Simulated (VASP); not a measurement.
## Zr2Ir: energy above the lowest point against volume scale, fitted and tested on a withheld row

System: Zr2Ir, 4 Zr and 2 Ir in the cell, space group I4/mcm. From the study “A VASP study of Zr2Ir (LDA): structure first, properties next”.

Method: LDA; plane waves and PAW (Zr_sv, Ir) (VASP 6.6.1). Settings shared by all rows: PAW datasets (Zr_sv, Ir), PAW release LDA 64, 5×5×5 k-mesh, ENCUT 400 eV, ISMEAR 1, SIGMA 0.2 eV. Spin-orbit coupling is left out, and with elements this heavy it would split and shift bands near the Fermi level. The k-sampling is coarse for a metal, so the Fermi level, pressures and the shape of the cell carry errors. Modes at Γ alone can't show that the crystal is stable at other wave vectors. No search among competing phases was made, and a listed structure need not be the one stable at ambient conditions. All values are for a static lattice at zero temperature.

Results; the value marked ? is withheld:

```
volume scale  energy above the lowest point (meV/atom)
        0.94                                     43.64
        0.96                                     19.06
        0.98                                         ?
           1                                      0.00
        1.02                                      3.62
        1.04                                     14.87
        1.06                                     32.94
```

What energy above the lowest point should the row at volume scale = 0.98 hold? Fit a suitable law to the other rows.

**Law.** Energy against volume follows the Birch–Murnaghan form, which is a polynomial in the Eulerian strain: third order, a cubic in t = (V/1)^(−2/3) − 1. In symbols, E = c0 + c1 t + c2 t² + c3 t³, with energy above the lowest point in meV/atom.

**Fit.** Least squares on 6 rows gives c0 = 0.013443, c1 = 34.9205, c2 = 23684.1 and c3 = 2111.62.

```
volume scale          t  computed     fit  computed − fit
        0.94   0.042113     43.64  43.645          -0.005
        0.96   0.027588     19.06  19.048           0.012
           1          0      0.00   0.013          -0.013
        1.02  -0.013115      3.62   3.624          -0.004
        1.04  -0.025808     14.87  14.851           0.019
        1.06  -0.038101     32.94  32.948          -0.008
```

The slope vanishes at t = -7.37e-4, so the minimum lies at V = 1 × (1 + t)^(−3/2) = 1.001.

Shape and fractional positions are held, so this modulus can lie above that of a cell free to relax.

**Prediction.** At volume scale = 0.98, t = 0.01356, so the law predicts 4.847 meV/atom. The computed value is 4.86 meV/atom, 0.013 above the prediction. The row lies between fitted rows, so this is an interpolation. The miss is about equal to the rms residual of the fit, 0.012.

Wall times in the study that this comes from, which may hold more runs than are used here (VASP, SCF, LDA, Zr2Ir, 6 atoms, k-mesh 5×5×5, cutoff 400 eV): 7 runs, 16 to 17 s each, on 4 MPI ranks of AMD EPYC 7R43 (Zen 3), shared host.

[Lines on the potential files, build, host, timing and source positions are cut from VASP's logs without a mark.]

[Logs are printed without paths, hosts, clocks, repeated set-up lines and the standing remarks that a program may print on its own settings, such as how far it seeks lower states.]

[Hosts, paths, dates, database ids (printed as entryN), source tags and the programs' standing remarks are cut or masked in the printed files.]

[A measured line is paired with the nearest computed mode of its activity, which favours agreement.]

[In band tables of VASP the shares of atoms and orbitals are scaled to a sum of 1 inside the atoms' spheres.]
